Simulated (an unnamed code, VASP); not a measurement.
# ZnS (F-43m): VASP beside the unnamed code, part 2 of 2

One calculation is typed for both programs; each brings its own data sets. How far apart do they land? The cell is taken from a series of runs on this material, whose earlier steps may have relaxed, scaled, displaced or heated it; both programs get it as it stands.

VASP 6.6.1 and the unnamed code.

So far. Step 2 (VASP: single point, HSE06 form with 40 % exact exchange): The k-mesh is coarse for exact exchange; levels may shift by about 0.1 eV on a finer one. The PAW data sets were made with PBE, which is usual practice but a small mismatch for other functionals.

In doubt: a hybrid run on one k-point, which bears on gaps, levels and energies.

### Step 3. The unnamed code: single point, HSE06 form with 40 % exact exchange

Level of this step: the unnamed code beside VASP: Kohn-Sham DFT, plane waves, HSE06 form with 40 % exact exchange (unnamed code).

The unnamed code runs on its PAW soft_1 files.

The same cell, functional and mesh now go to the unnamed code.

File input.yaml:

```yaml
crystal:
  checkpoint: "../host.a40.run"
basis:
  ecutwfc: 420.0
  ecutrho_ratio: 4
  xc_grid: 2
  fft_grid_basis: typed
  precision: f64
kpoints:
  mp_grid: { grid: [1, 1, 1] }
hamiltonian:
  xc: { preset: hse06, exx: 0.4 }
  pseudopotentials:
    kind: paw
    paw: { folder: soft_1, S: "soft_1/S.paw", Zn: "soft_1/Zn.paw" }
scf:
  max_iter: 80
  occupations: { method: fixed }
output:
  eigenvalues: true
checkpoint:
  write: "../edges.a40.run"
  compress: false
  write_wavefunctions: false
  write_every: 100000
```

Command:

```
dft run input.yaml --threads 32 --pin off --max-ram 84787MiB --backend cuda --events-out ev --progress --plain --runs-dir out --max-vram 78GiB
```

Numbers of over 12 decimals in the logs are rounded to 6 here.

Log:

```text
crystal.checkpoint: the structure is that of <dir>, a `scf` run: its result, under {"exchange":"pbe","correlation":"pbe","exx":{"coeff":0.4,"omega":0.207870}} at a charge of 0 e; 18 atoms read, 0 with a starting moment; no density is read with it (checkpoint.read); crystal.structure_sha256 for this input is
exact exchange: scf.exx.singularity resolves to wigner_seitz, which cuts the screened interaction at the faces of the exchange supercell's Wigner-Seitz cell, so that each pair interacts once, at the shortest of its separations (the periodic images that this leaves out come, for a point-like exchange hole, to about 0.868 eV on a filled level). The cut falls within the interaction's reach, and what an exchange supercel
Engine: dft, aarch64-unknown-linux-gnu
Pseudopotentials: kind: paw
Pseudopotential: Zn, paw, valence charge 12, recommended cutoff 420 eV (normal), soft_1/Zn.paw
Pseudopotential: S, paw, valence charge 6, recommended cutoff 420 eV (normal), soft_1/S.paw
Functional definition: unnamed
  parameter a_1 = 0.4
  parameter omega_1 = 0.207870/angstrom
  exchange = pbe_x + (-a_1)*pbe_x_sr(omega_1) + a_1*exact_x_sr(omega_1)
  correlation = pbe_c
davidson cushion auto → on  (no smearing: the cushion is to keep the highest requested band from converging to the state above it; pin scf.eigensolver.cushion to override)
device memory: the entry about to start is reckoned to put 2.1 GiB on a device that reports 183.5 GiB free (of which the cap on the GPU budget leaves the run 78.0 GiB)
GPU FFT provider: cuFFT
GPU libraries: cuBLAS 13.8.1, cuFFT 12.4.0, cuSOLVER 12.3.2
Crystal: 18 atoms, lattice volume = 345.773 Å³
Basis set: ecut = 420 eV, 6755 PW (Γ), exchange–correlation on 160×160×54 points (8 copies of the dense FFT grid, shifted against one another)
Bands: 99, of which v1, the nominal top of the filled ones, is band 81 counted from 1 (80 counted from 0)
Symmetry: 18 space group operations
Space group: Cm (ITA 8), of the structure as read, at distance tolerance 7.0e-5 Å
k-points: 1
Non-local potential: Zn, projectors of the file, l = 0: 2, l = 1: 2, l = 2: 3, l = 3: 1
Non-local potential: S, projectors of the file, l = 0: 2, l = 1: 2, l = 2: 1
PAW form: soft (Blöchl's): semilocal exchange-correlation on the pseudo side does not see the compensation charge
PAW frozen core: Zn, regenerated for the run's functional, and the local potential with it (the file was generated under x = pbe(κ = 0.804, μ = 0.219515), c = pbe(β = 0.066725))
PAW frozen core: S, regenerated for the run's functional, and the local potential with it (the file was generated under x = pbe(κ = 0.804, μ = 0.219515), c = pbe(β = 0.066725))
PAW one-centre angular grid: Zn, 590 points (default); XC on 64 Gauss nodes
PAW one-centre angular grid: S, 110 points (default); XC on 64 Gauss nodes
Initial density: superposition of atomic densities (chi_scale 0.1, normalization cell, long waves kept (reshape's long-wave potential 0.00 eV rms))
Initial wavefunctions: pseudopotential atomic-orbital guess
GPU buffer pool allocated for 172800 grid points (all kernels)
GPU transforms: local potential and band sums: pruned to the plane-wave sphere, on 75×75×25
Functional: x = pbe(κ = 0.804, μ = 0.219515), c = pbe(β = 0.066725), warm-up for x = pbe(κ = 0.804, μ = 0.219515) + 0.4 (exact − pbe) at short range (hse, ω = 0.207870 Å⁻¹), c = pbe(β = 0.066725)
SCF iter   1: F=—  HF=-37986.093583 eV  |Δ(HF+E_count)|=         —  Δρ=5.85e-2  dr2=8.93e0  Hψ=342
preconditioner: auto → none  [insulator: Δε(μ)=2.417 eV  Ē_g=11.069 eV  n_scr=90 (ndim 8)  ℏωp=25.4 eV  f_vac=0.000]
SCF iter   2: F=—  HF=-37984.673644 eV  |Δ(HF+E_count)|=    1.42e0  Δρ=2.21e-2  dr2=9.63e-1  Hψ=320
SCF iter   3: F=—  HF=-37984.583228 eV  |Δ(HF+E_count)|=   9.04e-2  Δρ=1.52e-2  dr2=4.13e-1  Hψ=319
iter 4 solved again at ethr=1.86e-5 eV; its pass at ethr=2.55e-4 eV (dr2=3.01e-2 eV) is discarded
SCF iter   4: F=—  HF=-37984.538388 eV  |Δ(HF+E_count)|=   4.48e-2  Δρ=3.59e-3  dr2=2.94e-2  Hψ=525
SCF iter   5: F=—  HF=-37984.542195 eV  |Δ(HF+E_count)|=   3.81e-3  Δρ=7.42e-4  dr2=1.28e-3  Hψ=252
SCF iter   6: F=-37984.542599 eV  HF=-37984.542700 eV  |Δ(HF+E_count)|=   5.05e-4  Δρ=1.96e-4  dr2=1.46e-4  Hψ=324
SCF 1 stopped early in 6 iterations: F = -37984.542599 eV  dr2 = 1.46e-4
  greatest PAW one-centre occupation: 0.988 electrons in one spin orbital (limit 2), on the Zn atom at site 16 (counted from 0), in its partial waves of l = 2
device memory: the entry about to start is reckoned to put 2.5 GiB on a device that reports 183.4 GiB free (of which the cap on the GPU budget leaves the run 78.0 GiB)
GPU FFT provider: cuFFT
GPU libraries: cuBLAS 13.8.1, cuFFT 12.4.0, cuSOLVER 12.3.2
Initial density: handed on by an earlier stage of this run
Initial wavefunctions: those handed on with the density
GPU buffer pool allocated for 172800 grid points (all kernels)
GPU transforms: local potential and band sums: pruned to the plane-wave sphere, on 75×75×25
Functional: x = pbe(κ = 0.804, μ = 0.219515) + 0.4 (exact − pbe) at short range (hse, ω = 0.207870 Å⁻¹), c = pbe(β = 0.066725)
Exchange kernel: α = 0.4000, screened, ω = 0.2079 Å⁻¹, Wigner–Seitz truncation, v(0) = 599.0727 eV·Å³, q-mesh 1×1×1, nearest image of the exchange supercell L = 3.79 Å, pair-density grid 45×45×15, without the augmentation charges, whose exchange is taken in its separable form (sized by the pseudopotential files, 64×64×24 at the most)
Frozen-core exchange: fock
SCF iter   1: F=—  HF=-37996.811809 eV  |Δ(HF+E_count)|=         —  Δρ=3.25e-2  dr2=1.86e0  Hψ=828
preconditioner: auto → none  [insulator: Δε(μ)=4.166 eV  Ē_g=14.715 eV  n_scr=90 (ndim 8)  ℏωp=25.4 eV  f_vac=0.056]
SCF iter   2: F=—  HF=-37996.205136 eV  |Δ(HF+E_count)|=   6.07e-1  Δρ=4.75e-3  dr2=1.08e-1  Hψ=567
SCF iter   3: F=—  HF=-37996.499351 eV  |Δ(HF+E_count)|=   2.94e-1  Δρ=6.60e-3  dr2=7.88e-2  Hψ=550
[...]
SCF iter   5: F=—  HF=-37996.508785 eV  |Δ(HF+E_count)|=   2.13e-2  Δρ=1.49e-3  dr2=3.93e-3  Hψ=414
SCF iter   6: F=-37996.507070 eV  HF=-37996.507070 eV  |Δ(HF+E_count)|=   1.72e-3  Δρ=5.41e-5  dr2=1.09e-4  Hψ=305
SCF 2 stopped early in 6 iterations: F = -37996.507070 eV  dr2 = 1.09e-4
  greatest PAW one-centre occupation: 0.990 electrons in one spin orbital (limit 2), on the Zn atom at site 16 (counted from 0), in its partial waves of l = 2
hybrid outer 1: dexx = +3.766e-1 eV, tail = 2.45e-3 eV
GPU FFT provider: cuFFT
GPU libraries: cuBLAS 13.8.1, cuFFT 12.4.0, cuSOLVER 12.3.2
GPU buffer pool allocated for 172800 grid points (all kernels)
GPU transforms: local potential and band sums: pruned to the plane-wave sphere, on 75×75×25
Exchange kernel: α = 0.4000, screened, ω = 0.2079 Å⁻¹, Wigner–Seitz truncation, v(0) = 599.0727 eV·Å³, q-mesh 1×1×1, nearest image of the exchange supercell L = 3.79 Å, pair-density grid 45×45×15, without the augmentation charges, whose exchange is taken in its separable form (sized by the pseudopotential files, 64×64×24 at the most)
Frozen-core exchange: fock
SCF iter   1: F=—  HF=-37996.487509 eV  |Δ(HF+E_count)|=         —  Δρ=8.12e-5  dr2=3.14e-5  Hψ=241
preconditioner: auto → none  [insulator: Δε(μ)=4.223 eV  Ē_g=14.302 eV  n_scr=90 (ndim 8)  ℏωp=25.4 eV  f_vac=0.059]
SCF iter   2: F=—  HF=-37996.487612 eV  |Δ(HF+E_count)|=   1.03e-4  Δρ=8.27e-5  dr2=1.80e-5  Hψ=438
iter 3 solved again at ethr=7.27e-10 eV; its pass at ethr=1.02e-8 eV (dr2=1.18e-6 eV) is discarded
SCF iter   3: F=—  HF=-37996.487604 eV  |Δ(HF+E_count)|=   8.57e-6  Δρ=2.77e-5  dr2=2.01e-6  Hψ=524
SCF iter   4: F=—  HF=-37996.487609 eV  |Δ(HF+E_count)|=   5.65e-6  Δρ=1.36e-5  dr2=4.39e-7  Hψ=382
SCF iter   5: F=-37996.487609 eV  HF=-37996.487609 eV  |Δ(HF+E_count)|=   1.71e-7  Δρ=1.29e-6  dr2=4.57e-8  Hψ=270
SCF 3 converged in 5 iterations: F = -37996.487609 eV  dr2 = 4.57e-8
hybrid outer 2: dexx = +7.000e-5 eV, tail = 1.74e-6 eV, Δε = 8.10e-3 eV (about 3.29e-4 eV left of the loop's levels)
GPU FFT provider: cuFFT
GPU libraries: cuBLAS 13.8.1, cuFFT 12.4.0, cuSOLVER 12.3.2
GPU buffer pool allocated for 172800 grid points (all kernels)
GPU transforms: local potential and band sums: pruned to the plane-wave sphere, on 75×75×25
Exchange kernel: α = 0.4000, screened, ω = 0.2079 Å⁻¹, Wigner–Seitz truncation, v(0) = 599.0727 eV·Å³, q-mesh 1×1×1, nearest image of the exchange supercell L = 3.79 Å, pair-density grid 45×45×15, without the augmentation charges, whose exchange is taken in its separable form (sized by the pseudopotential files, 64×64×24 at the most)
Frozen-core exchange: fock
SCF iter   1: F=—  HF=-37996.487598 eV  |Δ(HF+E_count)|=         —  Δρ=3.37e-6  dr2=4.95e-8  Hψ=266
preconditioner: auto → none  [insulator: Δε(μ)=4.224 eV  Ē_g=14.302 eV  n_scr=90 (ndim 8)  ℏωp=25.4 eV  f_vac=0.059]
SCF iter   2: F=-37996.487598 eV  HF=-37996.487598 eV  |Δ(HF+E_count)|=   1.04e-8  Δρ=1.42e-6  dr2=1.70e-8  Hψ=341
SCF 4 converged in 2 iterations: F = -37996.487598 eV  dr2 = 1.70e-8
hybrid outer 3: dexx = +5.101e-8 eV, tail = 3.66e-8 eV, Δε = 1.94e-4 eV (about 4.06e-5 eV left of the loop's levels)
WARN: the filled states extend beyond the cell (their overlap across the Brillouin zone is 0.285, against 0 in a metal and nearly 1 for localised states). With one k-point a hybrid's gap, moments and forces can then be wrong. Use a denser k-mesh, or a larger cell for a defect
hybrid SCF converged: 3 outer / 13 inner (+6 warm-up), last move |dexx| = 5.10e-8 eV, tail = 3.66e-8 eV
Stability not checked: this state was not tested for a lower state beside it, because the functional holds exact exchange (a hybrid, or Hartree-Fock), whose exchange loop this test does not read (fock_operator; see scf.lower_state_search)
Free energy (F): -37996.487598 eV
Frozen-core exchange: fock
Harris-Foulkes:  -37996.487598 eV  (|F-HF|=2.61e-9)
Internal energy: -37996.487598 eV  (E = F + TS)
E sigma→0 (E₀):  -37996.487598 eV
Fermi energy:    5.241669 eV
--- Per-component energies (eV) ---
  E_band       = -348.314966
  E_kinetic    = 2310.569646
  E_local      = -20457.816297  (includes V_loc(G=0)·N_el)
  E_nonlocal   = 7795.596080
  E_hartree    = 7872.058554
  E_xc         = -1039.131587
  E_vxc        = -834.874031  (∫ρ·V_xc dr)
  E_exx        = -775.281957  (= α·E_x^exact, valence–valence)
  E_paw        = -22329.292642  (= ΣΔE_a)
  E_vpaw       = -3355.339850  (= ΣTr[D̂ρ^β])
  E_aug_tail   = -0.002415  (compensation charges beyond the density's cutoff)
  E_ewald      = -11380.741879
  E_core_change = 7.554899  (= ΣΔE_core)
  E_smearing   = -0.000000  (= −TS)
  E_closure    = 0.000000  (closes the sum)
  Σ components = -37996.487598   (vs F -37996.487598, Δ=0.00e0)
--- Band table (eV) ---
  k-point 0: bands = ["-9.8672", "-9.0857", "-9.0857", "-9.0857", "-9.0857", "-8.8288", "-8.8288", "-8.5187", "-8.5187", "-4.1013", "-4.0823", "-4.0191", "-4.0101", "-4.0101", "-4.0101", "-4.0101", "-
```

The job ended after 2.3 s (1 × NVIDIA GB200 (shared by up to 2 runs) with 32 threads of Arm Neoverse V2, shared host; peak memory 1.2 GiB).

The column dr2 measures how far the density is from self-consistency, as an energy; F and HF (Harris–Foulkes) agree once it is small.

### Step 4. Differences

Known differences besides the potentials themselves: exact exchange at q = 0 is treated differently, which shows on coarse meshes; VASP keeps PBE cores, the unnamed code makes them for the functional; fixed occupations in the unnamed code, narrow Gaussian smearing in VASP; the cutoff is 420 eV in the unnamed code and 400 eV in VASP; VASP takes a coarser grid for exact exchange (PRECFOCK = Fast). Total energies have different zeros and are not compared.

Both answers:

| quantity | unnamed code | VASP | difference |
| --- | --- | --- | --- |
| gap on the k mesh (eV) | 4.224 | 4.081 | +0.143 |

A gap on the mesh is an upper bound, since the band edges may lie between its points.

### Step 5. What came out

```json
{"difference in gap on the k mesh (single point, HSE06 form with 40 % exact exchange)": "0.14 eV"}
```

**Reading.** The difference in gap on the k mesh is 0.14 eV (single point, HSE06 form with 40 % exact exchange), beyond the 0.08 eV picked in this series as the mark of a large difference. What causes the difference of the single point, HSE06 form with 40 % exact exchange pair stays open here. Such differences can come from data sets, numerical settings and the points named under the comparisons, not from the functional's error against experiment.

[Lines on the potential files, build, host, timing and source positions are cut from VASP's logs without a mark.]

[Logs are printed without paths, hosts, clocks, repeated set-up lines and the standing remarks that a program may print on its own settings, such as how far it seeks lower states.]

[Hosts, paths, dates, database ids (printed as entryN), source tags and the programs' standing remarks are cut or masked in the printed files.]

[VASP runs that did not converge can be left out without a line of their own.]
